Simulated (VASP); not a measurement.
Write the native input for VASP 6.6.1 that does the following.

```
Task                   : single point
Functional             : r2SCAN
Potentials or basis    : VASP PAW PBE potentials, release 64 (Y_sv, In_d)
Cutoff                 : 520 eV
k mesh                 : 14 × 14 × 14
Occupations            : gaussian, width 0.15 eV
Spin                   : no spin polarisation
Dipole correction      : no
Further INCAR settings : ALGO = Normal; EDIFF = 1e-07; NBANDS = 19
```

The system is YIn.

```
Y In
1.0
     3.91738    0.00000    0.00000
     0.00000    3.91738    0.00000
     0.00000    0.00000    3.60399
Y In
1 1
Direct
  0.50000 0.50000 0.50000
  0.00000 0.00000 0.00000
```

This cell differs from its parent crystal: ratio of the length along z to the lengths across it x 0.92, volume and fractional coordinates fixed.

The input as run:

POSCAR

```
YIn
1.0
    3.9173799835      0.0000000000      0.0000000000
    0.0000000000      3.9173799835      0.0000000000
    0.0000000000      0.0000000000      3.6039895848
Y In
1 1
Direct
    0.5000000000      0.5000000000      0.5000000000
    0.0000000000      0.0000000000      0.0000000000
```

INCAR.step1

```
SYSTEM = YIn
PREC     = Accurate       ! precision mode
ENCUT    = 520            ! plane-wave cutoff, eV
ISMEAR   = 0              ! smearing method
SIGMA    = 0.15           ! smearing width, eV
LREAL    = .FALSE.        ! projectors in reciprocal space
LASPH    = .TRUE.         ! aspherical terms in the spheres
NELM     = 100            ! most SCF steps
NBANDS   = 19             ! bands
GGA      = PE             ! functional
ALGO     = Normal         ! electronic algorithm
EDIFF    = 1E-4           ! SCF threshold, eV
LWAVE    = .TRUE.         ! write WAVECAR
LCHARG   = .FALSE.        ! write CHGCAR
```

INCAR.step2

```
SYSTEM = YIn
PREC     = Accurate       ! precision mode
ENCUT    = 520            ! plane-wave cutoff, eV
EDIFF    = 1E-7           ! SCF threshold, eV
ISMEAR   = 0              ! smearing method
SIGMA    = 0.15           ! smearing width, eV
LREAL    = .FALSE.        ! projectors in reciprocal space
LASPH    = .TRUE.         ! aspherical terms in the spheres
NELM     = 100            ! most SCF steps
ALGO     = Normal         ! electronic algorithm
ISIF     = 2              ! what is computed and relaxed
LWAVE    = .FALSE.        ! write WAVECAR
LCHARG   = .TRUE.         ! write CHGCAR
METAGGA  = R2SCAN         ! meta-GGA
LMIXTAU  = .TRUE.       
LELF     = .TRUE.         ! ELF
LVHAR    = .TRUE.       
NBANDS   = 19             ! bands
ISTART   = 1
```

KPOINTS

```
Automatic mesh
0
G
  14 14 14
  0 0 0
```

Potentials or basis: VASP PAW PBE potentials, release 64 (Y_sv, In_d).

The run is started by

```console
$ cat potpaw_PBE.64/Y_sv/POTCAR potpaw_PBE.64/In_d/POTCAR > POTCAR
$ cp INCAR.step1 INCAR
$ mpirun -np 1 vasp_std > vasp.out
$ cp INCAR.step2 INCAR
$ mpirun -np 1 vasp_std > vasp.out
```

Results of the run:

```
Pressure               : -2.4 GPa
Band gap on the k mesh : zero (bands 12 and 13 overlap by 2.97 eV)
```

Caveat: the PAW data sets were made with another functional, which shifts forces and pressure a little; spin-orbit coupling is left out, which moves the levels of the heavy elements.

Wall time 24 min on 1 thread of Oxide Virtual Turin-like Processor, on a shared host, peak memory 0.42 GiB.
